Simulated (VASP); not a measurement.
# Adsorption of I2 on the (1 1 0) face of CaF2, part 10 of 11

Does I2 stick to the (1 1 0) face of CaF2, and does it stay whole? The molecule starts over a bridge site, tilted. The start is a cell from a database of measured crystal structures.

VASP 6.6.1, plane waves and PAW; the level of theory is named at each step.

So far. Step 16 (Other level, clean slab, functional RPBE, disp none): Energy at zero smearing: -129.8918 eV, to be combined with the other two runs at this level. Step 17 (Other level, free molecule, functional RPBE, disp none): Energy at zero smearing: -2.4840 eV, to be combined with the other two runs at this level.

**18. Other level, slab with the molecule, functional optB86b-vdW, disp nonlocal**

This step: optB86b-vdW; plane waves and PAW (Ca_pv, F, I) (VASP 6.6.1).

System of this step: Ca4IF8. The cell holds 26 atoms: 8 Ca, 16 F and 2 I. Cell: a = 7.725 Å, b = 5.463 Å, c = 25.665 Å, α = 90.0°, β = 90.0°, γ = 90.0°. It derives from CaF2. Vacuum lies along c.

Contents of INCAR:

```
SYSTEM = Ca4IF8
PREC = Normal
ENCUT = 400
EDIFF = 1E-05
NELM = 120
ISMEAR = 0
SIGMA = 0.05
LREAL = Auto
ALGO = Fast
GGA = MK
AGGAC = 0
LUSE_VDW = .TRUE.
PARAM1 = 0.1234
PARAM2 = 1
LASPH = .TRUE.
LORBIT = 11
LWAVE = .FALSE.
LCHARG = .FALSE.
NCORE = 4
IDIPOL = 3
LDIPOL = .TRUE.
DIPOL = 0.5 0.5 0.423
ISYM = 0
```

Contents of POSCAR:

```
Ca4IF8
1.0
    7.7251415845      0.0000000000      0.0000000000
    0.0000000000      5.4625000000      0.0000000000
    0.0000000000      0.0000000000     25.6649561883
Ca F I
8 16 2
Direct
    0.2500000000      0.5000000000      0.2902790900
    0.7500000000      0.5000000000      0.2902790900
    0.5000000000      0.0000000000      0.3655289900
    0.0000000000      0.0000000000      0.3655289900
    0.7503650675      0.5014076944      0.4424857380
    0.2504982758      0.4942563428      0.4434021387
    0.0030276239      0.9922717215      0.5105035193
    0.4957677037      0.9910473468      0.5111516725
    0.5000000000      0.7500000000      0.2902790900
    0.0000000000      0.7500000000      0.2902790900
    0.5000000000      0.2500000000      0.2902790900
    0.0000000000      0.2500000000      0.2902790900
    0.7500000000      0.2500000000      0.3655289900
    0.2500000000      0.2500000000      0.3655289900
    0.7500000000      0.7500000000      0.3655289900
    0.2500000000      0.7500000000      0.3655289900
    0.0017267587      0.7452386775      0.4393426530
    0.4988791876      0.7452510464      0.4397629688
    0.9971675546      0.2480071738      0.4408876890
    0.5038473454      0.2471506352      0.4412733794
    0.2494422925      0.2310644289      0.5150038855
    0.7533786406      0.2451728235      0.5184950723
    0.2494080624      0.7547007554      0.5154239232
    0.7510679554      0.7639104069      0.5138073204
    0.5897592749      0.0681861427      0.7147557117
    0.6869423976      0.2049066518      0.6178038073
```

Contents of KPOINTS:

```
Automatic mesh
0
Gamma
2 3 1
0 0 0
```

The projector-augmented-wave data sets are Ca_pv, F and I (PBE family, release 64).

Run with:

```console
mpirun -np 4 vasp_std
```

What it wrote:

```text
[banner, memory and clock lines left out]
running    4 mpi-ranks, on    1 nodes
[...]
|                                                                             |
|               ----> ADVICE to this user running VASP <----                  |
|                                                                             |
|     You have switched on vdW-DFT.                                           |
|     This routine was written and supplied by Jiri Klimes. We recommend      |
|     that you carefully read and cite the following publications:            |
|       J. Klimes, D.R. Bowler, A. Michelides                                 |
|          J. Phys.: Cond Matt. 22 022201 (2010)                              |
|       J. Klimes, D.R. Bowler, A. Michelides                                 |
|          Phys. Rev. B. 83, 195131 (2011)                                    |
|     and references therein.                                                 |
|                                                                             |

 [... a notice as in an earlier step ...]

 LDA part: xc-table for (Slater+PW92), standard interpolation
 POSCAR, INCAR and KPOINTS ok, starting setup
[...]
entering main loop
       N       E                     dE             d eps       ncg     rms          rms(c)
DAV:   1     0.358330522602E+04    0.35833E+04   -0.58024E+04  1138   0.161E+03
DAV:   2     0.135595893147E+04   -0.22273E+04   -0.21444E+04   992   0.533E+02
DAV:   3     0.143944993327E+03   -0.12120E+04   -0.11768E+04  1424   0.292E+02
DAV:   4    -0.937748956055E+02   -0.23772E+03   -0.23642E+03  1364   0.158E+02
[...]
RMM:  21    -0.884072238652E+02   -0.92912E-04   -0.83950E-05  1179   0.265E-02    0.290E-03
RMM:  22    -0.884073197153E+02   -0.95850E-04   -0.72792E-05  1124   0.207E-02    0.551E-03
RMM:  23    -0.884073209177E+02   -0.12024E-05   -0.38966E-05   969   0.176E-02
   1 F= -.88407321E+02 E0= -.88407321E+02  d E =-.833803E-12
```

It took 2.4 min on 4 MPI ranks of Intel Xeon Platinum 8488C (Sapphire Rapids), shared host; peak memory 1.8 GiB.

From OUTCAR (step 18):

```text
  Total      -30.2510232    -20.4028790    -20.8523368      0.1030622      0.1958136     -0.1420588
  in kB      -44.7519770    -30.1830840    -30.8479912      0.1524655      0.2896777     -0.2101552
  external PRESSURE =     -35.2610174 kB  Pullay stress =       0.0000000 kB

 POSITION                                       TOTAL-FORCE (eV/Angst)
 -----------------------------------------------------------------------------------
      1.93129      2.73125      7.45000        -0.001869      0.024747      1.344976
      5.79386      2.73125      7.45000         0.001974     -0.000774      1.321665
      3.86257      0.00000      9.38129        -0.011526     -0.037221     -0.603329
      0.00000      0.00000      9.38129         0.017585     -0.033226     -0.640759
      5.79668      2.73894     11.35638        -0.007759      0.003560      0.051376
      1.93513      2.69988     11.37990        -0.001443      0.030896      0.037340
      0.02339      5.42028     13.10205         0.024640     -0.003013     -0.019443
      3.82988      5.41360     13.11869        -0.027062     -0.016368     -0.027101
      3.86257      4.09688      7.45000         0.009576     -0.559718     -0.311436
      0.00000      4.09688      7.45000        -0.008927     -0.560149     -0.299036
      3.86257      1.36563      7.45000         0.000380      0.556518     -0.372765
      0.00000      1.36563      7.45000         0.000204      0.557752     -0.339307
      5.79386      1.36563      9.38129        -0.003152      0.162308     -0.046015
      1.93129      1.36563      9.38129         0.015236      0.146571      0.051897
[...]
-----------------------------------------------------------------------------------
    total drift:                               -0.005018      0.032443      0.007646

  FREE ENERGIE OF THE ION-ELECTRON SYSTEM (eV)
  ---------------------------------------------------
  free  energy   TOTEN  =       -88.4073209177 eV

  energy  without entropy=      -88.4073209177  energy(sigma->0) =      -88.40732092

[... 2 parts as in an earlier step ...]

[... 1 further part left out ...]
[key lines of the parts left out:]
E-fermi :  -2.6402
```

Energy at zero smearing: -88.4073 eV, to be combined with the other two runs at this level.

**19. Other level, clean slab, functional optB86b-vdW, disp nonlocal**

This step: optB86b-vdW; plane waves and PAW (Ca_pv, F) (VASP 6.6.1).

System of this step: CaF2. The cell holds 24 atoms: 8 Ca and 16 F. Its edges and angles: a = 7.725 Å, b = 5.463 Å, c = 25.665 Å, α = 90.0°, β = 90.0°, γ = 90.0°. It derives from CaF2. Vacuum lies along c.

INCAR: that of step 18 with these lines changed.

```diff
@@ -1,2 +1,2 @@
-SYSTEM = Ca4IF8
+SYSTEM = CaF2
 PREC = Normal
@@ -15,2 +15,3 @@
 LASPH = .TRUE.
+NBANDS = 112
 LORBIT = 11
@@ -21,3 +22,2 @@
 LDIPOL = .TRUE.
-DIPOL = 0.5 0.5 0.423
-ISYM = 0
+DIPOL = 0.5 0.5 0.403
```

Contents of POSCAR:

```
CaF2
1.0
    7.7251415845      0.0000000000      0.0000000000
    0.0000000000      5.4625000000      0.0000000000
    0.0000000000      0.0000000000     25.6649561883
Ca F
8 16
Direct
    0.2500000000      0.5000000000      0.2902790900
    0.7500000000      0.5000000000      0.2902790900
    0.5000000000      0.0000000000      0.3655289900
    0.0000000000      0.0000000000      0.3655289900
    0.7500000000      0.5000000000      0.4443259747
    0.2500000000      0.5000000000      0.4443259747
    0.0000000000      0.0000000000      0.5106866315
    0.5000000000      0.0000000000      0.5106866315
    0.5000000000      0.7500000000      0.2902790900
    0.0000000000      0.7500000000      0.2902790900
    0.5000000000      0.2500000000      0.2902790900
    0.0000000000      0.2500000000      0.2902790900
    0.7500000000      0.2500000000      0.3655289900
    0.2500000000      0.2500000000      0.3655289900
    0.7500000000      0.7500000000      0.3655289900
    0.2500000000      0.7500000000      0.3655289900
    0.0000000000      0.7488802941      0.4408737186
    0.5000000000      0.7488802941      0.4408737186
    0.0000000000      0.2511197059      0.4408737186
    0.5000000000      0.2511197059      0.4408737186
    0.2500000000      0.2371365437      0.5169037253
    0.7500000000      0.2371365437      0.5169037253
    0.2500000000      0.7628634563      0.5169037253
    0.7500000000      0.7628634563      0.5169037253
```

KPOINTS is that of step 18.

PAW data sets: Ca_pv and F (PBE family, release 64).

Run with:

```console
mpirun -np 4 vasp_std
```

What it wrote:

```text
[banner, memory and clock lines left out]
running    4 mpi-ranks, on    1 nodes
[...]
[... a notice as in an earlier step ...]

 [... a notice as in an earlier step ...]

 LDA part: xc-table for (Slater+PW92), standard interpolation
 POSCAR, INCAR and KPOINTS ok, starting setup
[...]
entering main loop
       N       E                     dE             d eps       ncg     rms          rms(c)
DAV:   1     0.331689054666E+04    0.33169E+04   -0.54473E+04  1144   0.150E+03
DAV:   2     0.126163893256E+04   -0.20553E+04   -0.19403E+04   976   0.506E+02
DAV:   3     0.109081646918E+03   -0.11526E+04   -0.11079E+04  1376   0.279E+02
DAV:   4    -0.971808280789E+02   -0.20626E+03   -0.20537E+03  1320   0.150E+02
[...]
RMM:  16    -0.894871876460E+02   -0.29923E-02   -0.19020E-03  1545   0.110E-01    0.256E-02
RMM:  17    -0.894888052579E+02   -0.16176E-02   -0.95042E-04  1439   0.808E-02    0.118E-02
RMM:  18    -0.894898150842E+02   -0.10098E-02   -0.47661E-04  1351   0.599E-02    0.499E-03
WARNING in EDDRMM: call to ZHEGV failed, returncode =   6  3     46
RMM:  19    -0.894900466798E+02   -0.23160E-03   -0.17803E-04  1211   0.356E-02    0.491E-03
RMM:  20    -0.894901904634E+02   -0.14378E-03   -0.11114E-04  1121   0.268E-02    0.300E-03
RMM:  21    -0.894902527155E+02   -0.62252E-04   -0.65231E-05  1088   0.235E-02    0.980E-04
RMM:  22    -0.894902932182E+02   -0.40503E-04   -0.39614E-05   964   0.181E-02    0.149E-03
RMM:  23    -0.894903065420E+02   -0.13324E-04   -0.20256E-05   956   0.161E-02    0.117E-03
RMM:  24    -0.894903132976E+02   -0.67555E-05   -0.17341E-05   896   0.155E-02
   1 F= -.89490313E+02 E0= -.89490313E+02  d E =-.511497E-18
```

Run time: 2.2 min. Hardware: 4 MPI ranks; peak memory 1.8 GiB.

OUTCAR, selected parts (step 19):

```text
  Total      -31.3094099    -20.2263208    -21.9602204      0.0000000      0.0000000      0.0000000
  in kB      -46.3177057    -29.9218918    -32.4869434      0.0000000      0.0000000      0.0000000
  external PRESSURE =     -36.2421803 kB  Pullay stress =       0.0000000 kB

 POSITION                                       TOTAL-FORCE (eV/Angst)
 -----------------------------------------------------------------------------------
      1.93129      2.73125      7.45000         0.000000     -0.000000      1.352200
      5.79386      2.73125      7.45000         0.000000     -0.000000      1.352200
      3.86257      0.00000      9.38129         0.000000     -0.000000     -0.634749
      0.00000      0.00000      9.38129         0.000000     -0.000000     -0.634749
      5.79386      2.73125     11.40361         0.000000     -0.000000     -0.006945
      1.93129      2.73125     11.40361         0.000000     -0.000000     -0.006945
      0.00000      0.00000     13.10675         0.000000     -0.000000     -0.063606
      3.86257      0.00000     13.10675         0.000000     -0.000000     -0.063606
      3.86257      4.09688      7.45000        -0.000000     -0.552369     -0.327953
      0.00000      4.09688      7.45000        -0.000000     -0.552369     -0.327953
      3.86257      1.36563      7.45000        -0.000000      0.552369     -0.327953
      0.00000      1.36563      7.45000        -0.000000      0.552369     -0.327953
      5.79386      1.36563      9.38129        -0.000000      0.167749      0.049184
      1.93129      1.36563      9.38129        -0.000000      0.167749      0.049184
[...]
-----------------------------------------------------------------------------------
    total drift:                                0.000000      0.000000     -0.037095

  FREE ENERGIE OF THE ION-ELECTRON SYSTEM (eV)
  ---------------------------------------------------
  free  energy   TOTEN  =       -89.4903132976 eV

  energy  without entropy=      -89.4903132976  energy(sigma->0) =      -89.49031330

[... 2 parts as in an earlier step ...]

[... 1 further part left out ...]
[key lines of the parts left out:]
E-fermi :  -4.3159
```

Energy at zero smearing: -89.4903 eV, to be combined with the other two runs at this level.

**20. Other level, free molecule, functional optB86b-vdW, disp nonlocal**

This step: optB86b-vdW; plane waves and PAW (I) (VASP 6.6.1).

System of this step: I2. The cell holds 2 atoms: 2 I. Its edges and angles: a = 13.000 Å, b = 12.500 Å, c = 14.000 Å, α = 90.0°, β = 90.0°, γ = 90.0°. Vacuum lies along a, b and c.

Contents of INCAR:

```
SYSTEM = I
PREC = Normal
ENCUT = 400
EDIFF = 1E-05
NELM = 120
ISMEAR = 0
SIGMA = 0.01
LREAL = Auto
ALGO = Fast
GGA = MK
AGGAC = 0
LUSE_VDW = .TRUE.
PARAM1 = 0.1234
PARAM2 = 1
LASPH = .TRUE.
NBANDS = 13
LORBIT = 11
LWAVE = .FALSE.
LCHARG = .FALSE.
NCORE = 4
ISYM = 0
```

Contents of POSCAR:

```
I
1.0
   13.0000000000      0.0000000000      0.0000000000
    0.0000000000     12.5000000000      0.0000000000
    0.0000000000      0.0000000000     14.0000000000
I
2
Direct
    0.4296049600      0.4713577033      0.5645472735
    0.5703950400      0.5286422967      0.4354527265
```

Contents of KPOINTS:

```
Automatic mesh
0
Gamma
1 1 1
0 0 0
```

Potentials, in the order of the species: I (PBE family, release 64).

Run with:

```console
mpirun -np 4 vasp_gam
```

What it wrote:

```text
[banner, memory and clock lines left out]
running    4 mpi-ranks, on    1 nodes
[...]
[... a notice as in an earlier step ...]

 [... a notice as in an earlier step ...]

 [... a notice as in an earlier step ...]

 LDA part: xc-table for (Slater+PW92), standard interpolation
 POSCAR, INCAR and KPOINTS ok, starting setup
[...]
entering main loop
       N       E                     dE             d eps       ncg     rms          rms(c)
DAV:   1     0.127096100520E+03    0.12710E+03   -0.23899E+03    26   0.481E+02
DAV:   2     0.455837749145E+02   -0.81512E+02   -0.78559E+02    39   0.658E+01
DAV:   3     0.610283947761E+01   -0.39481E+02   -0.39361E+02    36   0.615E+01
DAV:   4     0.161419328901E+01   -0.44886E+01   -0.44878E+01    26   0.293E+01
[...]
RMM:  18     0.173203859880E+01   -0.20898E-04   -0.24412E-06    27   0.747E-03    0.675E-04
RMM:  19     0.173202649150E+01   -0.12107E-04   -0.20348E-06    28   0.621E-03    0.371E-04
RMM:  20     0.173202197988E+01   -0.45116E-05   -0.79354E-07    23   0.455E-03
   1 F= 0.17320220E+01 E0= 0.17320220E+01  d E =-.539913E-35
```

It took 89 s on 4 MPI ranks; peak memory 2.4 GiB; 5.8 min of CPU time.

OUTCAR, selected parts (step 20):

```text
  Total        0.2222459     -0.0097106      0.2110079      0.0875348     -0.0824210     -0.2167946
  in kB        0.1565175     -0.0068387      0.1486031      0.0616467     -0.0580453     -0.1526784
  external PRESSURE =       0.0994273 kB  Pullay stress =       0.0000000 kB

 POSITION                                       TOTAL-FORCE (eV/Angst)
 -----------------------------------------------------------------------------------
      5.58486      5.89197      7.90366        -0.121469     -0.050492      0.119746
      7.41514      6.60803      6.09634         0.121469      0.050492     -0.119746
 -----------------------------------------------------------------------------------
    total drift:                               -0.000000      0.000004     -0.000015

  FREE ENERGIE OF THE ION-ELECTRON SYSTEM (eV)
  ---------------------------------------------------
  free  energy   TOTEN  =         1.7320219799 eV

  energy  without entropy=        1.7320219799  energy(sigma->0) =        1.73202198

[... 2 parts as in an earlier step ...]

[... 1 further part left out ...]
[key lines of the parts left out:]
E-fermi :  -5.8970
```

Energy at zero smearing: 1.7320 eV, to be combined with the other two runs at this level.

(Continued in part 11 of 11.)

[Lines on the potential files, build, host, timing and source positions are cut from VASP's logs without a mark.]

[Logs are printed without paths, hosts, clocks, repeated set-up lines and the standing remarks that a program may print on its own settings, such as how far it seeks lower states.]

[Hosts, paths, dates, database ids (printed as entryN), source tags and the programs' standing remarks are cut or masked in the printed files.]

[Runs that stopped without an error message from VASP are left out.]

[In band tables of VASP the shares of atoms and orbitals are scaled to a sum of 1 inside the atoms' spheres.]
